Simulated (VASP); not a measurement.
Crystal: Ga3C.

```xyz
4
Lattice="4.0435 0.0000 0.0000 0.0000 4.0435 0.0000 0.0000 0.0000 4.0435" Properties=species:S:1:pos:R:3 pbc="T T T"
Ga    0.0000    2.0217    2.0217
Ga    2.0217    0.0000    2.0217
Ga    2.0217    2.0217    0.0000
C     0.0000    0.0000    0.0000
```

The cell comes from a database or a generator and needn't be the stable form of this composition.

The cell isn't the ideal one: Si replaced by C, lengths x 0.956, strained and moved within the space group.

Base run:

```yaml
Program: VASP 6.6.1
Functional: PBEsol
Potentials_or_basis: VASP PAW PBE potentials, release 64 (Ga_d, C)
Cutoff: 520 eV
k_mesh: 10 × 10 × 10
Occupations: gaussian, width 0.1 eV
Spin: no spin polarisation
```

Its results: band gap on the k mesh none (metal or under the smearing width); pressure -8.4 GPa.

Problem. The run is repeated on the same cell with these changes: k mesh from 10 × 10 × 10 to 4 × 4 × 4; further incar settings from ALGO = Normal; EDIFF = 1e-06; NBANDS = 30 to ALGO = Fast; EDIFF = 1e-06; NBANDS = 30. What comes out?

Solution. Band gap on the k mesh none (metal or under the smearing width); pressure -8.9 GPa.

Caveats: some runs use coarse meshes; the PAW data sets were made with another functional, which shifts forces and pressure a little.

Not every run made on this cell is shown here.

Cost: of two timed runs behind this (PBEsol single point; inputs of 4 atoms), the shorter took 16 s of wall time and the longer 45 s, on one MPI rank of Intel Xeon 6975P-C (Granite Rapids). Launch command: `mpirun -np 1 vasp_std > vasp.out`. The hosts were shared with other jobs.
